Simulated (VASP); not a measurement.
# ScPd (Cmmm) in VASP: notebook

The runs below take ScPd through single point, with PBEsol.

Everything below comes from runs of VASP 6.6.1. Logs are shortened: lines on timing, memory, paths and dates and some standing lists are left out, and cuts for length are marked.

## (1) The cell of the first run

Symmetry: Cmmm, No. 65, orthorhombic system. Conventional cell: a = 4.573 Å, b = 4.713 Å, c = 3.283 Å, α = 90.00°, β = 90.00°, γ = 90.00°. Within 3.7 Å of Sc (site symmetry mmm) lie 8 Pd at 2.81 to 2.87 Å and 6 Sc at 3.28 Å. Pd (site symmetry mmm) has 8 Sc at 2.81 to 2.87 Å and 6 Pd at 3.28 Å within 3.7 Å.

## (2) Single point, PBEsol (strain -0.0300 x Voigt [0, 0, 0, 0, 1, 0])

The input, INCAR:

```
ALGO     = Fast           # electronic algorithm
EDIFF    = 1E-6           # SCF threshold, eV
ENCUT    = 520            # plane-wave cutoff, eV
GGA      = PS             # functional
ISIF     = 2              # what is computed and relaxed
ISMEAR   = 0              # smearing method
LASPH    = True           # aspherical terms in the spheres
LCHARG   = True           # write CHGCAR
LELF     = True           # ELF
LREAL    = False          # projectors in reciprocal space
LVHAR    = True         
LWAVE    = False          # write WAVECAR
NBANDS   = 18             # bands
NELM     = 100            # most SCF steps
PREC     = Accurate       # precision mode
SIGMA    = 0.15           # smearing width, eV
```

The input, KPOINTS:

```
k-points
0
Gamma
  14 14 14
```

The input, POSCAR:

```
ScPd
1.0
    3.2830000000      0.0000000000     -0.0492450000
    0.0000000000      3.2830000000      0.0000000000
   -0.0492450000      0.0000000000      3.2830000000
Sc Pd
1 1
Direct
    0.5000000000      0.5000000000      0.5000000000
    0.0000000000      0.0000000000      0.0000000000
```

Potentials or basis: VASP PAW PBE potentials, release 64 (Sc_sv, Pd).

Command:

```console
> cat potpaw_PBE.64/Sc_sv/POTCAR potpaw_PBE.64/Pd/POTCAR > POTCAR
> mpirun -np 1 vasp_std > vasp.out
```

OUTCAR:

```text
EDIFF = 1E-6
   ENCUT = 520
   GGA = PS
   ISIF = 2
   ISMEAR = 0
   LASPH = True
   LREAL = False
   NELM = 100
   PREC = Accurate

 ion  position               nearest neighbor table
   1  0.500  0.500  0.500-   2 2.81   2 2.81   2 2.81   2 2.81   2 2.87   2 2.87   2 2.87   2 2.87

   2  0.000  0.000  0.000-   1 2.81   1 2.81   1 2.81   1 2.81   1 2.87   1 2.87   1 2.87   1 2.87

  LATTYP: Found a base centered orthorhombic cell.
 ALAT       =     4.5732201784
 B/A-ratio  =     1.0304568528
 C/A-ratio  =     0.7178749048

  Lattice vectors:

 A1 = (  -0.0492450000,   0.0000000000,   3.2830000000)
 A2 = (   3.2830000000,   0.0000000000,  -0.0492450000)
 A3 = (   0.0000000000,   3.2830000000,   0.0000000000)

Analysis of symmetry for initial positions (statically):
=====================================================================
 Subroutine PRICEL returns:
 Original cell was already a primitive cell.

 Routine SETGRP: Setting up the symmetry group for a
 base centered orthorhombic supercell.

 Subroutine GETGRP returns: Found  8 space group operations
 (whereof  8 operations were pure point group operations)
 out of a pool of  8 trial point group operations.

The static configuration has the point symmetry D_2h.

Analysis of symmetry for dynamics (positions and initial velocities):
=====================================================================
 Subroutine PRICEL returns:
 Original cell was already a primitive cell.

 Routine SETGRP: Setting up the symmetry group for a
 base centered orthorhombic supercell.

 Subroutine GETGRP returns: Found  8 space group operations
 (whereof  8 operations were pure point group operations)
 out of a pool of  8 trial point group operations.

The dynamic configuration has the point symmetry D_2h.

 Subroutine INISYM returns: Found  8 space group operations
 (whereof  8 operations are pure point group operations),
 and found     1 'primitive' translations

----------------------------------------------------------------------------------------

                                     Primitive cell

  volume of cell :      35.3765

  direct lattice vectors                    reciprocal lattice vectors
     3.283000000  0.000000000 -0.049245000     0.304668002  0.000000000  0.004570020
     0.000000000  3.283000000  0.000000000     0.000000000  0.304599452  0.000000000
    -0.049245000  0.000000000  3.283000000     0.004570020  0.000000000  0.304668002

  length of vectors
     3.283369317  3.283000000  3.283369317     0.304702275  0.304599452  0.304702275

  position of ions in fractional coordinates (direct lattice)
     0.500000000  0.500000000  0.500000000
     0.000000000  0.000000000  0.000000000

  ion indices of the primitive-cell ions
   primitive index   ion index
                 1           1
                 2           2

----------------------------------------------------------------------------------------

 KPOINTS: k-points

Automatic generation of k-mesh.
 Grid dimensions read from file:
 generate k-points for:   14   14   14

 Generating k-lattice:

  Cartesian coordinates                     Fractional coordinates (reciprocal lattice)
     0.021762000  0.000000000  0.000326430     0.071428571  0.000000000  0.000000000
     0.000000000  0.021757104  0.000000000     0.000000000  0.071428571  0.000000000
     0.000326430  0.000000000  0.021762000     0.000000000  0.000000000  0.071428571

  Length of vectors
     0.021764448  0.021757104  0.021764448

  Shift w.r.t. Gamma in fractional coordinates (k-lattice)
     0.000000000  0.000000000  0.000000000

 Subroutine IBZKPT returns following result:
 ===========================================

 Found    456 irreducible k-points:

 Following reciprocal coordinates:
            Coordinates               Weight
  0.000000  0.000000  0.000000      1.000000
  0.071429  0.000000  0.000000      4.000000
  0.142857  0.000000 -0.000000      4.000000
  0.214286  0.000000 -0.000000      4.000000
  0.285714  0.000000  0.000000      4.000000
  0.357143  0.000000  0.000000      4.000000
[... 16 lines left out ...]
  0.428571  0.142857 -0.000000      8.000000
  0.500000  0.142857  0.000000      4.000000
 [... further k-points ...]
   k-points           NKPTS =    456   k-points in BZ     NKDIM =    456   number of bands    NBANDS=     18
   number of dos      NEDOS =    301   number of ions     NIONS =      2
   total plane-waves  NPLWV =  13824
   dimension x,y,z NGX =    24 NGY =   24 NGZ =   24
   dimension x,y,z NGXF=    48 NGYF=   48 NGZF=   48
   ions per type =               1   1
   NGX,Y,Z   is equivalent  to a cutoff of  12.15, 12.15, 12.15 a.u.
   NGXF,Y,Z  is equivalent  to a cutoff of  24.30, 24.31, 24.30 a.u.
 SYSTEM =  unknown system
   PREC   = accura    normal or accurate (medium, high low for compatibility)
   ISTART =      0    job   : 0-new  1-cont  2-samecut
   ICHARG =      2    charge: 1-file 2-atom 10-const
   ISPIN  =      1    spin polarized calculation?
   LNONCOLLINEAR =      F non collinear calculations
   LSORBIT =      F    spin-orbit coupling
   LASPH  =      T    aspherical Exc in radial PAW
   ENCUT  =  520.0 eV  38.22 Ry    6.18 a.u.   6.10  6.10  6.10*2*pi/ulx,y,z
   NELM   =    100;   NELMIN=  2; NELMDL= -5     # of ELM steps
   EDIFF  = 0.1E-05   stopping-criterion for ELM
   LREAL  =      F    real-space projection
   EDIFFG = 0.1E-04   stopping-criterion for IOM
   NSW    =      0    number of steps for IOM
   IBRION =     -1    ionic relax: 0-MD 1-quasi-New 2-CG
   NFREE  =      0    steps in history (QN), initial steepest desc. (CG)
   ISIF   =      2    stress and relaxation
   ISYM   =      2    0-nonsym 1-usesym 2-fastsym
   POTIM  = 0.5000    time-step for ionic-motion
   TEBEG  =    0.0;   TEEND  =   0.0 temperature during run
   PSTRESS=    0.0 pullay stress
   NELECT =      21.0000    total number of electrons
   NUPDOWN=      -1.0000    fix difference up-down
   EMIN   =  10.00;   EMAX   =-10.00  energy-range for DOS
   EFERMI =   0.00;   METHOD = LEGACY
   ISMEAR =     0;   SIGMA  =   0.15  broadening in eV -4-tet -1-fermi 0-gaus
   EFERMI_NEDOS =   21; number of points for ismear=-14 and -15
   IALGO  =     68    algorithm
   IMIX   =      4    mixing-type and parameters
     AMIX     =   0.40;   BMIX     =  1.00
     AMIX_MAG =   1.60;   BMIX_MAG =  1.00
  volume/ion in A,a.u.               =      17.69       119.37
  Fermi-wavevector in a.u.,A,eV,Ry     =   1.375866  2.600011 25.755945  1.893009
  Thomas-Fermi vector in A             =   2.501163
   LORBIT       =      0    0 simple, 1 ext, 2 COOP (PROOUT), +10 PAW based schemes
   GGA     = PS    functional components
   LHFCALC =     F    Hartree Fock is set to
   AEXX    =    0.0000 exact exchange contribution
   IVDW    =     0    specifies the selected vdW correction
   LEPSILON=     F    determine dielectric tensor
   LRPA    =     F    only Hartree local field effects (RPA)
 non-spin polarized calculation
 RMM-DIIS sequential band-by-band and
 Gauss-broadening in eV      SIGMA  =   0.15
  energy-cutoff  :      520.00
  volume of cell :       35.38
 maximum number of plane-waves:       969
   NGX = 13   NGY = 13   NGZ = 13

 number of electron      21.0000003 magnetization

 Free energy of the ion-electron system (eV)
  ---------------------------------------------------
  ext. energy  EPLUGINS =         0.00000000
  ---------------------------------------------------
  free energy    TOTEN  =       -14.35298275 eV

  energy without entropy =      -14.34152877  energy(sigma->0) =      -14.34725576

 E-fermi :   7.3178     XC(G=0): -11.8655

 val. band max:        7.3147317105   @ k =   0.4286   0.1429   0.3571
 cond. band min:       7.3232804517   @ k =   0.0000   0.5000   0.0000
 fundamental gap:      0.0085487412
 Fermi energy:         7.3177665845

 k-point     1 :       0.0000    0.0000    0.0000
  band No.  band energies     occupation
      1     -42.3314      2.00000
      2     -20.9499      2.00000
      3     -20.9476      2.00000
      4     -20.9444      2.00000
      5       0.4936      2.00000
      6       2.5897      2.00000
[... 10 lines left out ...]
     17      14.8842      0.00000
     18      14.9350      0.00000

 k-point     2 :       0.0714    0.0000    0.0000
  band No.  band energies     occupation
      1     -42.3304      2.00000
      2     -20.9590      2.00000
      3     -20.9469      2.00000
      4     -20.9459      2.00000
      5       0.5823      2.00000
      6       2.6206      2.00000
[... 10 lines left out ...]
     17      15.1441      0.00000
     18      15.1516      0.00000

 k-point     3 :       0.1429    0.0000   -0.0000
  band No.  band energies     occupation
      1     -42.3275      2.00000
      2     -20.9899      2.00000
      3     -20.9451      2.00000
      4     -20.9445      2.00000
      5       0.8424      2.00000
      6       2.7064      2.00000
[... 10 lines left out ...]
     17      15.8285      0.00000
     18      15.8310      0.00000

 k-point     4 :       0.2143    0.0000   -0.0000
  band No.  band energies     occupation
      1     -42.3234      2.00000
      2     -21.0350      2.00000
      3     -20.9424      2.00000
      4     -20.9419      2.00000
      5       1.2533      2.00000
      6       2.8377      2.00000
[... 10 lines left out ...]
     17      16.7802      0.00000
     18      16.7821      0.00000

 k-point     5 :       0.2857    0.0000    0.0000
  band No.  band energies     occupation
      1     -42.3187      2.00000
      2     -21.0846      2.00000
      3     -20.9394      2.00000
      4     -20.9390      2.00000
      5       1.7710      2.00000
      6       2.9962      2.00000
[... 10 lines left out ...]
     17      17.8933      0.00000
     18      17.9013      0.00000

 k-point     6 :       0.3571    0.0000    0.0000
  band No.  band energies     occupation
      1     -42.3145      2.00000
      2     -21.1289      2.00000
      3     -20.9367      2.00000
      4     -20.9364      2.00000
      5       2.3034      2.00000
      6       3.1535      2.00000
[... 10 lines left out ...]
     17      19.1030      0.00000
     18      19.1232      0.00000

 k-point     7 :       0.4286    0.0000   -0.0000
  band No.  band energies     occupation
      1     -42.3116      2.00000
      2     -21.1593      2.00000
      3     -20.9349      2.00000
      4     -20.9346      2.00000
      5       2.6951      2.00000
      6       3.2723      2.00000
[... 10 lines left out ...]
     17      20.3375      0.00000
     18      20.3927      0.00000

 k-point     8 :       0.5000    0.0000    0.0000
  band No.  band energies     occupation
      1     -42.3106      2.00000
      2     -21.1702      2.00000
      3     -20.9342      2.00000
      4     -20.9339      2.00000
      5       2.8309      2.00000
      6       3.3171      2.00000
[... 10 lines left out ...]
     17      21.3251      0.00000
     18      21.4452      0.00000
[... 229 lines left out ...]
     17      14.8190      0.00000
     18      16.5222      0.00000

 k-point    20 :       0.2143    0.1429   -0.0000
  band No.  band energies     occupation
      1     -42.3196      2.00000
      2     -21.0311      2.00000
      3     -20.9828      2.00000
      4     -20.9388      2.00000
      5       1.5451      2.00000
      6       2.9539      2.00000
[... 10 lines left out ...]
     17      15.3785      0.00000
     18      17.2927      0.00000

 k-point    21 :       0.2857    0.1429    0.0000
  band No.  band energies     occupation
      1     -42.3151      2.00000
      2     -21.0794      2.00000
      3     -20.9790      2.00000
      4     -20.9355      2.00000
      5       2.0048      2.00000
      6       3.0881      2.00000
[... 10 lines left out ...]
     17      16.2310      0.00000
     18      18.2557      0.00000

 k-point    22 :       0.3571    0.1429    0.0000
  band No.  band energies     occupation
      1     -42.3111      2.00000
      2     -21.1226      2.00000
      3     -20.9754      2.00000
      4     -20.9325      2.00000
      5       2.4577      2.00000
      6       3.2239      2.00000
[... 10 lines left out ...]
     17      17.1167      0.00000
     18      19.3451      0.00000

 k-point    23 :       0.4286    0.1429   -0.0000
  band No.  band energies     occupation
      1     -42.3082      2.00000
      2     -21.1524      2.00000
      3     -20.9730      2.00000
      4     -20.9305      2.00000
      5       2.7903      2.00000
      6       3.3467      2.00000
[... 10 lines left out ...]
     17      17.9630      0.00000
     18      20.4683      0.00000

 k-point    24 :       0.5000    0.1429    0.0000
  band No.  band energies     occupation
      1     -42.3072      2.00000
      2     -21.1630      2.00000
      3     -20.9721      2.00000
      4     -20.9297      2.00000
      5       2.9134      2.00000
      6       3.4429      2.00000
[... 10 lines left out ...]
     17      18.5060      0.00000
     18      19.4260      0.00000

 [... further k-points ...]
[... 5 lines left out ...]
  --------------------------------------------------------------------------------------
  -------------------------------------------------------------------------------------
  Total       -0.3536458     -0.3477402     -0.3536458      0.0000000      0.0000000      0.3160815
  in kB      -16.0163721    -15.7489140    -16.0163721      0.0000000      0.0000000     14.3151112
  external PRESSURE =     -15.9272194 kB  Pullay stress =       0.0000000 kB

 VOLUME and BASIS-vectors are now :
 -----------------------------------------------------------------------------
  energy-cutoff  :      520.00
  volume of cell :       35.38
      direct lattice vectors                 reciprocal lattice vectors
     3.283000000  0.000000000 -0.049245000     0.304668002  0.000000000  0.004570020
     0.000000000  3.283000000  0.000000000     0.000000000  0.304599452  0.000000000
    -0.049245000  0.000000000  3.283000000     0.004570020  0.000000000  0.304668002

 POSITION                                       TOTAL-FORCE (eV/Angst)
 -----------------------------------------------------------------------------------
      1.61688      1.64150      1.61688        -0.000000      0.000000      0.000000
      0.00000      0.00000      0.00000         0.000000      0.000000      0.000000
 -----------------------------------------------------------------------------------
    total drift:                                0.000000      0.000000     -0.000000

  FREE ENERGIE OF THE ION-ELECTRON SYSTEM (eV)
  ---------------------------------------------------
  free  energy   TOTEN  =       -14.3529827517 eV

  energy  without entropy=      -14.3415287730  energy(sigma->0) =      -14.34725576
```

It took 6.1 min on 1 thread of Oxide Virtual Turin-like, shared host; peak memory 0.35 GiB.

What came out:

```
Free energy : -14.3530 eV
Pressure    : -1.6 GPa
```

Stress tensor (GPa, compression positive):
```
-1.60  0.00  1.43
 0.00 -1.57  0.00
 1.43  0.00 -1.60
```

Caveat: the cell differs from its parent crystal (strain -0.0300 x Voigt [0, 0, 0, 0, 1, 0]); the PAW data sets were made with another functional, which shifts forces and pressure a little.

## (3) Single point, PBEsol (strain +0.0150 x Voigt [0, 0, 0, 0, 1, 0])

The input, INCAR:

```
ALGO = Fast ; EDIFF = 1E-7
ENCUT = 520 ; GGA = PS
ISIF = 2 ; ISMEAR = 0
LASPH = T ; LCHARG = F
LREAL = F ; LWAVE = F
NBANDS = 18 ; NELM = 80
PREC = Accurate ; SIGMA = 0.15
```

KPOINTS is that of step 2.

The input, POSCAR:

```
ScPd
1.0
    3.2830000000      0.0000000000      0.0246225000
    0.0000000000      3.2830000000      0.0000000000
    0.0246225000      0.0000000000      3.2830000000
Sc Pd
1 1
Direct
    0.5000000000      0.5000000000      0.5000000000
    0.0000000000      0.0000000000      0.0000000000
```

Potentials or basis: VASP PAW PBE potentials, release 64 (Sc_sv, Pd).

Command:

```console
> cat potpaw_PBE.64/Sc_sv/POTCAR potpaw_PBE.64/Pd/POTCAR > POTCAR
> mpirun -np 1 vasp_std > vasp.out
```

Run time: 6.5 min. Hardware: 1 thread of Oxide Virtual Turin-like, shared host; peak memory 0.35 GiB.

The run converged. Its results:

```
Free energy : -14.3565 eV
Pressure    : -1.7 GPa
```

Stress tensor (GPa, compression positive):
```
-1.67  0.00 -0.71
 0.00 -1.66  0.00
-0.71  0.00 -1.67
```

Levels at points of the mesh, in eV from the Fermi level:
```tsv
k point	band 6	band 7	band 8	band 9	band 10	band 11	band 12	band 13	band 14	band 15
(0.00, 0.00, 0.00)	-4.72	-4.72	-2.92	-2.88	-2.84	1.15	1.15	3.23	3.26	3.29
(0.50, 0.00, 0.00)	-4.00	-3.17	-3.17	-3.07	-2.60	-0.74	0.00	1.31	1.32	2.76
(0.00, 0.50, 0.00)	-4.00	-3.18	-3.16	-3.07	-2.60	-0.74	0.00	1.29	1.34	2.76
(0.50, 0.50, 0.00)	-4.66	-3.66	-3.66	-2.00	-0.58	0.60	0.60	1.63	3.10	3.10
(0.50, 0.00, 0.50)	-4.66	-3.69	-3.64	-2.00	-0.58	0.50	0.70	1.63	3.06	3.13
(0.50, 0.50, 0.50)	-4.01	-4.00	-1.96	-1.96	-1.19	-1.16	-1.12	3.66	3.66	5.63
```

Caveat: the cell differs from its parent crystal (strain +0.0150 x Voigt [0, 0, 0, 0, 1, 0]); the PAW data sets were made with another functional, which shifts forces and pressure a little.

## (4) Single point, PBEsol (strain +0.0375 x Voigt [0, 0, 0, 0, 1, 0])

The input, INCAR:

```
SYSTEM = ScPd
  PREC = Accurate
  ENCUT = 520
  EDIFF = 1E-7
  ISMEAR = 0
  SIGMA = 0.15
  LREAL = .False.
  LASPH = .True.
  NELM = 80
  ALGO = Fast
  ISIF = 2
  LWAVE = .False.
  LCHARG = .False.
  GGA = PS
  NBANDS = 18
```

The input, KPOINTS:

```
Automatic mesh
0
Gamma
  14 14 14
  0 0 0
```

The input, POSCAR:

```
ScPd
1.0
    3.2830000000      0.0000000000      0.0615562500
    0.0000000000      3.2830000000      0.0000000000
    0.0615562500      0.0000000000      3.2830000000
Sc Pd
1 1
Direct
    0.5000000000      0.5000000000      0.5000000000
    0.0000000000      0.0000000000      0.0000000000
```

Command:

```console
> cat potpaw_PBE.64/Sc_sv/POTCAR potpaw_PBE.64/Pd/POTCAR > POTCAR
> mpirun -np 1 vasp_std > vasp.out
```

Wall time 5.4 min (1 thread of Oxide Virtual Turin-like, shared host); peak memory 0.36 GiB.

It converged, with:

- Free energy: -14.3504 eV
- Pressure: -1.6 GPa

Stress tensor (GPa, compression positive):
```
-1.57  0.00 -1.79
 0.00 -1.53  0.00
-1.79  0.00 -1.57
```

Levels at points of the mesh, in eV from the Fermi level:
| k point | band 7 | band 8 | band 9 | band 10 | band 11 | band 12 | band 13 | band 14 |
| --- | --- | --- | --- | --- | --- | --- | --- | --- |
| (0.00, 0.00, 0.00) | -4.72 | -2.99 | -2.89 | -2.78 | 1.15 | 1.16 | 3.18 | 3.25 |
| (0.50, 0.00, 0.00) | -3.17 | -3.17 | -3.06 | -2.60 | -0.74 | -0.01 | 1.31 | 1.33 |
| (0.00, 0.50, 0.00) | -3.20 | -3.14 | -3.07 | -2.61 | -0.74 | 0.01 | 1.26 | 1.37 |
| (0.50, 0.50, 0.00) | -3.67 | -3.67 | -2.00 | -0.58 | 0.60 | 0.60 | 1.63 | 3.09 |
| (0.50, 0.00, 0.50) | -3.73 | -3.61 | -2.01 | -0.58 | 0.35 | 0.86 | 1.64 | 3.01 |
| (0.50, 0.50, 0.50) | -3.98 | -1.97 | -1.97 | -1.25 | -1.16 | -1.06 | 3.65 | 3.66 |

Caveat: the cell differs from its parent crystal (strain +0.0375 x Voigt [0, 0, 0, 0, 1, 0]); the PAW data sets were made with another functional, which shifts forces and pressure a little.

## (5) Overview

| cell | further INCAR settings | gap on the mesh (eV) | pressure (GPa) |
| --- | --- | --- | --- |
| a = 3.283 Å, angles 90.0, 91.7, 90.0°, 2 atoms | ALGO = Fast; EDIFF = 1e-06; NBANDS = 18 | none | -1.6 |
| a = 3.283 Å, angles 90.0, 89.1, 90.0°, 2 atoms | ALGO = Fast; EDIFF = 1e-07; NBANDS = 18 | none | -1.7 |
| a = 3.284 Å, angles 90.0, 87.9, 90.0°, 2 atoms | ALGO = Fast; EDIFF = 1e-07; NBANDS = 18 | none | -1.6 |

Alike in all rows: task single point; level PBEsol; potentials or basis VASP PAW PBE potentials, release 64 (Sc_sv, Pd); no spin polarisation; k mesh 14 × 14 × 14; cutoff (eV) 520; smearing gaussian 0.15 eV.

Caveats: the PAW data sets were made with another functional, which shifts forces and pressure a little.

Total energies depend on the potentials used, so only differences within one code and one set of settings carry meaning.
